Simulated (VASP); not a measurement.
# Mg5Cd (P-6m2) in VASP: a series of runs

One crystal, Mg5Cd, is run at these levels: r2SCAN; tasks: single point.

Everything below comes from runs of VASP 6.6.1. Logs are shortened: lines on timing, memory, paths and dates and some standing lists are left out, and cuts for length are marked.

### Step 1. Starting point

The structure is hexagonal, space group P-6m2 (No. 187). Conventional cell: a = 3.175 Å, b = 3.175 Å, c = 16.044 Å, α = 90.00°, β = 90.00°, γ = 120.00°. Around Mg (site symmetry 3m) lie 9 Mg at 3.18 to 3.25 Å and 3 Cd at 3.22 Å. Mg (site symmetry 3m) is surrounded by 12 Mg at 3.18 to 3.25 Å. Mg (site symmetry -6m2) has 12 Mg at 3.18 to 3.25 Å as nearest neighbours. Around Cd (site symmetry -6m2) lie 6 Cd at 3.18 Å and 6 Mg at 3.22 Å.

The cell comes from a database or a generator and needn't be the stable form of this composition.

### Step 2. Single point, r2SCAN

The input, POSCAR:

```
Mg5Cd
1.0
    3.1750249654      0.0000000000      0.0000000000
   -1.5875119786      2.7496521461      0.0000000000
    0.0000000000      0.0000000000     16.0443227575
Mg Cd
5 1
Direct
    0.6666666667      0.3333333333      0.8349520000
    0.0000000000      0.0000000000      0.6673210000
    0.6666666667      0.3333333333      0.5000000000
    0.0000000000      0.0000000000      0.3326790000
    0.6666666667      0.3333333333      0.1650480000
    0.0000000000      0.0000000000      0.0000000000
```

The input, INCAR.step1:

```
ALGO = Normal
EDIFF = 1E-4
ENCUT = 520
GGA = PE
ISMEAR = -1
LASPH = T
LCHARG = F
LREAL = F
LWAVE = T
NBANDS = 20
NELM = 100
PREC = Accurate
SIGMA = 0.1
```

The input, INCAR.step2:

```
ALGO = Normal
EDIFF = 1E-6
ENCUT = 520
ISIF = 2
ISMEAR = -1
ISTART = 1
LASPH = T
LCHARG = F
LMIXTAU = T
LREAL = F
LWAVE = F
METAGGA = R2SCAN
NBANDS = 20
NELM = 100
PREC = Accurate
SIGMA = 0.1
```

The input, KPOINTS:

```
k-points
0
Gamma
  8 8 2
```

Potentials or basis: VASP PAW PBE potentials, release 64 (Mg, Cd).

Started as:

```console
$ cat potpaw_PBE.64/Mg/POTCAR potpaw_PBE.64/Cd/POTCAR > POTCAR
$ cp INCAR.step1 INCAR
$ mpirun -np 1 vasp_std > vasp.out
$ cp INCAR.step2 INCAR
$ mpirun -np 1 vasp_std > vasp.out
```

OUTCAR:

```text
EDIFF = 1E-6
   ENCUT = 520
   ISIF = 2
   ISMEAR = -1
   ISTART = 1
   LASPH = T
   LREAL = F
   METAGGA = R2SCAN
   NELM = 100
   PREC = Accurate

 ion  position               nearest neighbor table
   1  0.667  0.333  0.835-   6 3.22   6 3.22   6 3.22   2 3.25   2 3.25   2 3.25
   2  0.000  0.000  0.667-   3 3.25   3 3.25   3 3.25   1 3.25   1 3.25   1 3.25
   3  0.667  0.333  0.500-   2 3.25   4 3.25   2 3.25   4 3.25   2 3.25   4 3.25
   4  0.000  0.000  0.333-   3 3.25   3 3.25   3 3.25   5 3.25   5 3.25   5 3.25
   5  0.667  0.333  0.165-   6 3.22   6 3.22   6 3.22   4 3.25   4 3.25   4 3.25
   6  0.000  0.000  0.000-   1 3.22   5 3.22   1 3.22   5 3.22   1 3.22   5 3.22

  LATTYP: Found a hexagonal cell.
 ALAT       =     3.1750249654
 C/A-ratio  =     5.0532902677

  Lattice vectors:

 A1 = (   3.1750249654,   0.0000000000,   0.0000000000)
 A2 = (  -1.5875119786,   2.7496521461,   0.0000000000)
 A3 = (   0.0000000000,   0.0000000000,  16.0443227575)

Analysis of symmetry for initial positions (statically):
=====================================================================
 Subroutine PRICEL returns:
 Original cell was already a primitive cell.

 Routine SETGRP: Setting up the symmetry group for a
 hexagonal supercell.

 Subroutine GETGRP returns: Found 12 space group operations
 (whereof 12 operations were pure point group operations)
 out of a pool of 24 trial point group operations.

The static configuration has the point symmetry D_3h.

Analysis of symmetry for dynamics (positions and initial velocities):
=====================================================================
 Subroutine PRICEL returns:
 Original cell was already a primitive cell.

 Routine SETGRP: Setting up the symmetry group for a
 hexagonal supercell.

 Subroutine GETGRP returns: Found 12 space group operations
 (whereof 12 operations were pure point group operations)
 out of a pool of 24 trial point group operations.

The dynamic configuration has the point symmetry D_3h.

 Subroutine INISYM returns: Found 12 space group operations
 (whereof 12 operations are pure point group operations),
 and found     1 'primitive' translations

----------------------------------------------------------------------------------------

                                     Primitive cell

  volume of cell :     140.0704

  direct lattice vectors                    reciprocal lattice vectors
     3.175024965  0.000000000  0.000000000     0.314958153  0.181841126  0.000000000
    -1.587511979  2.749652146  0.000000000     0.000000000  0.363682367  0.000000000
     0.000000000  0.000000000 16.044322758     0.000000000  0.000000000  0.062327343

  length of vectors
     3.175024965  3.175024599 16.044322758     0.363682325  0.363682367  0.062327343

  position of ions in fractional coordinates (direct lattice)
     0.666666667  0.333333333  0.834952000
     0.000000000  0.000000000  0.667321000
     0.666666667  0.333333333  0.500000000
     0.000000000  0.000000000  0.332679000
     0.666666667  0.333333333  0.165048000
     0.000000000  0.000000000  0.000000000

  ion indices of the primitive-cell ions
   primitive index   ion index
                 1           1
                 2           2
                 3           3
                 4           4
                 5           5
                 6           6

----------------------------------------------------------------------------------------

 KPOINTS: k-points

Automatic generation of k-mesh.
 Grid dimensions read from file:
 generate k-points for:    8    8    2

 Generating k-lattice:

  Cartesian coordinates                     Fractional coordinates (reciprocal lattice)
     0.039369769  0.022730141  0.000000000     0.125000000 -0.000000000  0.000000000
     0.000000000  0.045460296  0.000000000     0.000000000  0.125000000  0.000000000
     0.000000000  0.000000000  0.031163671     0.000000000  0.000000000  0.500000000

  Length of vectors
     0.045460291  0.045460296  0.031163671

  Shift w.r.t. Gamma in fractional coordinates (k-lattice)
     0.000000000  0.000000000  0.000000000

 Subroutine IBZKPT returns following result:
 ===========================================

 Found     20 irreducible k-points:

 Following reciprocal coordinates:
            Coordinates               Weight
  0.000000  0.000000  0.000000      1.000000
  0.125000 -0.000000  0.000000      6.000000
  0.250000 -0.000000  0.000000      6.000000
  0.375000 -0.000000  0.000000      6.000000
  0.500000 -0.000000  0.000000      3.000000
  0.125000  0.125000  0.000000      6.000000
[... 12 lines left out ...]
  0.250000  0.250000  0.500000      6.000000
  0.375000  0.250000  0.500000      6.000000
   k-points           NKPTS =     20   k-points in BZ     NKDIM =     20   number of bands    NBANDS=     20
   number of dos      NEDOS =    301   number of ions     NIONS =      6
   total plane-waves  NPLWV =  69120
   dimension x,y,z NGX =    24 NGY =   24 NGZ =  120
   dimension x,y,z NGXF=    48 NGYF=   48 NGZF=  240
   ions per type =               5   1
   NGX,Y,Z   is equivalent  to a cutoff of  12.57, 12.57, 12.43 a.u.
   NGXF,Y,Z  is equivalent  to a cutoff of  25.13, 25.13, 24.87 a.u.
 SYSTEM =  unknown system
   PREC   = accura    normal or accurate (medium, high low for compatibility)
   ISTART =      1    job   : 0-new  1-cont  2-samecut
   ICHARG =      0    charge: 1-file 2-atom 10-const
   ISPIN  =      1    spin polarized calculation?
   LNONCOLLINEAR =      F non collinear calculations
   LSORBIT =      F    spin-orbit coupling
   LASPH  =      T    aspherical Exc in radial PAW
   ENCUT  =  520.0 eV  38.22 Ry    6.18 a.u.   5.90  5.90 29.83*2*pi/ulx,y,z
   NELM   =    100;   NELMIN=  2; NELMDL=  0     # of ELM steps
   EDIFF  = 0.1E-05   stopping-criterion for ELM
   LREAL  =      F    real-space projection
   EDIFFG = 0.1E-04   stopping-criterion for IOM
   NSW    =      0    number of steps for IOM
   IBRION =     -1    ionic relax: 0-MD 1-quasi-New 2-CG
   NFREE  =      0    steps in history (QN), initial steepest desc. (CG)
   ISIF   =      2    stress and relaxation
   ISYM   =      2    0-nonsym 1-usesym 2-fastsym
   POTIM  = 0.5000    time-step for ionic-motion
   TEBEG  =    0.0;   TEEND  =   0.0 temperature during run
   PSTRESS=    0.0 pullay stress
   NELECT =      22.0000    total number of electrons
   NUPDOWN=      -1.0000    fix difference up-down
   EMIN   =  10.00;   EMAX   =-10.00  energy-range for DOS
   EFERMI =   0.00;   METHOD = LEGACY
   ISMEAR =    -1;   SIGMA  =   0.10  broadening in eV -4-tet -1-fermi 0-gaus
   EFERMI_NEDOS =   21; number of points for ismear=-14 and -15
   IALGO  =     38    algorithm
   IMIX   =      4    mixing-type and parameters
     AMIX     =   0.40;   BMIX     =  1.00
     AMIX_MAG =   1.60;   BMIX_MAG =  1.00
  volume/ion in A,a.u.               =      23.35       157.54
  Fermi-wavevector in a.u.,A,eV,Ry     =   0.883284  1.669164 10.615135  0.780190
  Thomas-Fermi vector in A             =   2.004029
   LORBIT       =      0    0 simple, 1 ext, 2 COOP (PROOUT), +10 PAW based schemes
   METAGGA = R2SCAN    functional components
   LHFCALC =     F    Hartree Fock is set to
   AEXX    =    0.0000 exact exchange contribution
   IVDW    =     0    specifies the selected vdW correction
   LEPSILON=     F    determine dielectric tensor
   LRPA    =     F    only Hartree local field effects (RPA)
 non-spin polarized calculation
  energy-cutoff  :      520.00
  volume of cell :      140.07
 maximum number of plane-waves:      3808
 NGX is ok and might be reduce to    24
   NGX = 11   NGY = 11   NGZ = 59

 number of electron      21.9999994 magnetization

 Free energy of the ion-electron system (eV)
  ---------------------------------------------------
  ext. energy  EPLUGINS =         0.00000000
  ---------------------------------------------------
  free energy    TOTEN  =       -40.94332626 eV

  energy without entropy =      -40.88788083  energy(sigma->0) =      -40.91560354

 E-fermi :   2.5752     XC(G=0):  -9.4035

 val. band max:        2.3672210849   @ k =   0.5000  -0.0000   0.5000
 cond. band min:       2.5832896365   @ k =   0.0000   0.0000   0.5000
 fundamental gap:      0.2160685515
 Fermi energy:         2.5751607026

 k-point     1 :       0.0000    0.0000    0.0000
  band No.  band energies     occupation
      1      -7.0744      2.00000
      2      -6.7601      2.00000
      3      -6.7600      2.00000
      4      -6.3513      2.00000
      5      -6.3513      2.00000
      6      -5.3096      2.00000
[... 12 lines left out ...]
     19      14.7756      0.00000
     20      14.7756      0.00000

 k-point     2 :       0.1250   -0.0000    0.0000
  band No.  band energies     occupation
      1      -6.9952      2.00000
      2      -6.7906      2.00000
      3      -6.6628      2.00000
      4      -6.4616      2.00000
      5      -6.3682      2.00000
      6      -4.9731      2.00000
[... 12 lines left out ...]
     19      11.6154      0.00000
     20      12.7976      0.00000

 k-point     3 :       0.2500   -0.0000    0.0000
  band No.  band energies     occupation
      1      -7.0236      2.00000
      2      -6.6886      2.00000
      3      -6.6857      2.00000
      4      -6.4194      2.00000
      5      -6.4089      2.00000
      6      -3.9148      2.00000
[... 12 lines left out ...]
     19       9.1622      0.00000
     20      11.0683      0.00000

 k-point     4 :       0.3750   -0.0000    0.0000
  band No.  band energies     occupation
      1      -7.1589      2.00000
      2      -6.8802      2.00000
      3      -6.5107      2.00000
      4      -6.4493      2.00000
      5      -6.1626      2.00000
      6      -2.1244      2.00000
[... 337 lines left out ...]
 k-point    19 :       0.2500    0.2500    0.5000
  band No.  band energies     occupation
      1      -6.8508      2.00000
      2      -6.8409      2.00000
      3      -6.6203      2.00000
      4      -6.5868      2.00000
      5      -6.3023      2.00000
      6      -1.0004      2.00000
[... 12 lines left out ...]
     19       6.2565      0.00000
     20       6.5576      0.00000

 k-point    20 :       0.3750    0.2500    0.5000
  band No.  band energies     occupation
      1      -6.8323      2.00000
      2      -6.8131      2.00000
      3      -6.6599      2.00000
      4      -6.4663      2.00000
      5      -6.4261      2.00000
      6       1.2342      2.00000
[... 12 lines left out ...]
     19       5.4856      0.00000
     20       5.5730      0.00000

------------------------ aborting loop because EDIFF is reached ----------------------------------------

  FORCE on cell =-STRESS in cart. coord.  units (eV):
  Direction    XX          YY          ZZ          XY          YZ          ZX
  --------------------------------------------------------------------------------------
  -------------------------------------------------------------------------------------
  Total       -0.5589172     -0.5589172     -4.3113664     -0.0000001     -0.0000000      0.0000000
  in kB       -6.3931042     -6.3931035    -49.3150210     -0.0000012     -0.0000000      0.0000000
  external PRESSURE =     -20.7004096 kB  Pullay stress =       0.0000000 kB

 VOLUME and BASIS-vectors are now :
 -----------------------------------------------------------------------------
  energy-cutoff  :      520.00
  volume of cell :      140.07
      direct lattice vectors                 reciprocal lattice vectors
     3.175024965  0.000000000  0.000000000     0.314958153  0.181841126  0.000000000
    -1.587511979  2.749652146  0.000000000     0.000000000  0.363682367  0.000000000
     0.000000000  0.000000000 16.044322758     0.000000000  0.000000000  0.062327343

 POSITION                                       TOTAL-FORCE (eV/Angst)
 -----------------------------------------------------------------------------------
      1.58751      0.91655     13.39624         0.000000     -0.000000      0.128286
      0.00000      0.00000     10.70671        -0.000000      0.000000      0.015269
      1.58751      0.91655      8.02216        -0.000000      0.000000      0.000000
      0.00000      0.00000      5.33761        -0.000000      0.000000     -0.015269
      1.58751      0.91655      2.64808         0.000000     -0.000000     -0.128286
      0.00000      0.00000      0.00000        -0.000000      0.000000      0.000000
 -----------------------------------------------------------------------------------
    total drift:                                0.000006     -0.000002      0.000000

  FREE ENERGIE OF THE ION-ELECTRON SYSTEM (eV)
  ---------------------------------------------------
  free  energy   TOTEN  =       -40.9433262569 eV

  energy  without entropy=      -40.8878808305  energy(sigma->0) =      -40.91560354
```

It took 84 s on 1 thread of Intel Xeon 6975P-C (Granite Rapids), shared host; peak memory 0.29 GiB.

What came out:

| Property | Result |
| --- | --- |
| Free energy | -40.9433 eV |
| Pressure | -2.1 GPa |
| Largest force | 0.128 eV/Å |
| Band gap on the k mesh | none (metal or under the smearing width) |

Forces on the atoms (eV/Å):
```
Mg   0.000  0.000  0.128
Mg   0.000  0.000  0.015
Mg   0.000  0.000  0.000
Mg   0.000  0.000 -0.015
Mg   0.000  0.000 -0.128
Cd   0.000  0.000  0.000
```

Caveat: the PAW data sets were made with another functional, which shifts forces and pressure a little.

### Step 3. Single point, r2SCAN

This run uses another cell than the first one, of 23.91 Å³/atom, 1.024 times its volume.

POSCAR: that of step 2 with these lines changed.

```diff
@@ -2,5 +2,5 @@
 1.0
-    3.1750249654      0.0000000000      0.0000000000
-   -1.5875119786      2.7496521461      0.0000000000
-    0.0000000000      0.0000000000     16.0443227575
+    3.2006311112      0.0000000000      0.0000000000
+   -1.6003150474      2.7718277178      0.0000000000
+    0.0000000000      0.0000000000     16.1737180451
 Mg Cd
```

The input, INCAR.step1:

```
PREC     = Accurate       # precision mode
ENCUT    = 520            # plane-wave cutoff, eV
ISMEAR   = -1             # smearing method
SIGMA    = 0.1            # smearing width, eV
LREAL    = False          # projectors in reciprocal space
LASPH    = True           # aspherical terms in the spheres
NELM     = 100            # most SCF steps
NBANDS   = 20             # bands
GGA      = PE             # functional
ALGO     = Normal         # electronic algorithm
EDIFF    = 1E-4           # SCF threshold, eV
LWAVE    = True           # write WAVECAR
LCHARG   = False          # write CHGCAR
```

The input, INCAR.step2:

```
PREC     = Accurate       # precision mode
ENCUT    = 520            # plane-wave cutoff, eV
EDIFF    = 1E-6           # SCF threshold, eV
ISMEAR   = -1             # smearing method
SIGMA    = 0.1            # smearing width, eV
LREAL    = False          # projectors in reciprocal space
LASPH    = True           # aspherical terms in the spheres
NELM     = 100            # most SCF steps
ALGO     = Normal         # electronic algorithm
ISIF     = 2              # what is computed and relaxed
LWAVE    = False          # write WAVECAR
LCHARG   = False          # write CHGCAR
METAGGA  = R2SCAN         # meta-GGA
LMIXTAU  = True         
NBANDS   = 20             # bands
ISTART   = 1
```

The input, KPOINTS:

```
regular mesh
0
Gamma
  8 8 2
```

Potentials or basis: VASP PAW PBE potentials, release 64 (Mg, Cd).

Started as:

```console
$ cat potpaw_PBE.64/Mg/POTCAR potpaw_PBE.64/Cd/POTCAR > POTCAR
$ cp INCAR.step1 INCAR
$ mpirun -np 1 vasp_std > vasp.out
$ cp INCAR.step2 INCAR
$ mpirun -np 1 vasp_std > vasp.out
```

Run time: 82 s. Hardware: 1 thread of Intel Xeon 6975P-C (Granite Rapids), shared host; peak memory 0.29 GiB.

Results (log left out):

| Property | Result |
| --- | --- |
| Free energy | -40.8908 eV |
| Pressure | -2.8 GPa |
| Largest force | 0.130 eV/Å |
| Band gap on the k mesh | none (metal or under the smearing width) |

Forces in eV/Å, atoms in the order of the input:
```
Mg   0.000  0.000  0.130
Mg   0.000  0.000  0.013
Mg   0.000  0.000  0.000
Mg   0.000  0.000 -0.013
Mg   0.000  0.000 -0.130
Cd   0.000  0.000  0.000
```

Stress tensor (GPa, compression positive):
```
-1.47  0.00  0.00
 0.00 -1.47  0.00
 0.00  0.00 -5.58
```

Levels at points of the mesh, in eV from the Fermi level:
```csv
k point,band 8,band 9,band 10,band 11,band 12,band 13,band 14,band 15
"(0.00, 0.00, 0.00)",-6.66,-5.00,-4.88,-2.14,-1.61,2.16,2.46,7.22
"(0.50, 0.00, 0.00)",-1.79,-1.68,-1.66,-1.55,0.06,0.26,0.30,0.65
"(0.00, 0.00, 0.50)",-6.12,-5.92,-3.58,-3.55,0.01,0.19,4.58,4.98
"(0.50, 0.00, 0.50)",-2.09,-1.93,-1.27,-1.24,-0.57,-0.22,1.38,1.46
```

Caveat: the PAW data sets were made with another functional, which shifts forces and pressure a little.

(Continued in part 2 of 2.)
